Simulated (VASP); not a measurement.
Cu (fcc): the bulk modulus from VASP (plane waves, PAW) at several levels of theory. Static lattice, third-order Birch-Murnaghan fit over five volumes.

```csv
level,bulk modulus (GPa),error against measurement
LDA,183,+26.7 %
PBE,140,-3.2 %
PBEsol,166,+14.8 %
PBE-D4,163,+12.8 %
rev-vdW-DF2,148,+2.8 %
revTPSS,173,+19.6 %
r2SCAN,162,+12.3 %
r2SCAN+rVV10,169,+17.1 %
```

Measured: 144 GPa at 0 K (as given by Daniel Mejia-Rodriguez et al., Physical Review B (2018), arXiv:1807.09216; 0 K value with the zero-point phonon effect removed).

The cell of the LDA run:

```xyz
1
Lattice="0.0000 1.7625 1.7625 1.7625 0.0000 1.7625 1.7625 1.7625 0.0000" Properties=species:S:1:pos:R:3 pbc="T T T"
Cu     0.0000     0.0000     0.0000
```

Only levels that ran to the end are used. Left out are those held back, those with too coarse a band path, GW runs whose mesh misses a band edge, hybrids' fits of cells that aren't cubic and levels without matching references; a question may draw on a part of the rest.

The compound is Cu in the fcc structure.
